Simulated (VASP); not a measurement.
Set up this calculation in VASP 6.6.1, as the native input.

```yaml
Task: single point
Functional: PBEsol
Potentials_or_basis: VASP PAW PBE potentials, release 64 (Zr_sv, V_sv, Si)
Cutoff: 520 eV
k_mesh: 6 × 6 × 4
Occupations: gaussian, width 0.1 eV
Spin: no spin polarisation
Dipole_correction: no
Further_INCAR_settings: ALGO = Fast; EDIFF = 1e-06; NBANDS = 38
```

The structure of ZrVSi lies in POSCAR:

```
ZrVSi
1.0
    3.6532382883      0.0000000000      0.0000000000
    0.0000000000      3.6532382883      0.0000000000
    0.0000000000      0.0000000000      7.1687163824
Zr V Si
2 2 2
Direct
    0.5000000000      0.0000000000      0.6416284750
    0.0000000000      0.5000000000      0.3583715250
    0.0000000000      0.0000000000      0.0000000000
    0.5000000000      0.5000000000      0.0000000000
    0.5000000000      0.0000000000      0.2447938665
    0.0000000000      0.5000000000      0.7552061335
```

One way to write it, as run:

INCAR

```
PREC = Accurate
ENCUT = 520
EDIFF = 1E-6
ISMEAR = 0
SIGMA = 0.1
LREAL = F
LASPH = T
NELM = 60
ALGO = Fast
ISIF = 2
LWAVE = F
LCHARG = T
GGA = PS
LELF = T
LVHAR = T
NBANDS = 38
```

KPOINTS

```
Automatic mesh
0
Gamma
  6 6 4
```

Potentials or basis: VASP PAW PBE potentials, release 64 (Zr_sv, V_sv, Si).

Launch:

```bash
$ cat potpaw_PBE.64/Zr_sv/POTCAR potpaw_PBE.64/V_sv/POTCAR potpaw_PBE.64/Si/POTCAR > POTCAR
$ mpirun -np 1 vasp_std > vasp.out
```

It gave:

* Pressure: 0.3 GPa
* Largest force: 0.007 eV/Å
* Band gap on the k mesh: zero (bands 29 and 30 overlap by 1.32 eV)

Caveat: the PAW data sets were made with another functional, which shifts forces and pressure a little.

Wall time 3.5 min on 1 thread of Intel(R) Xeon(R) Platinum 8259CL CPU @ 2.50GHz (Skylake/Cascade Lake), with other jobs on the host, peak memory 0.25 GiB.
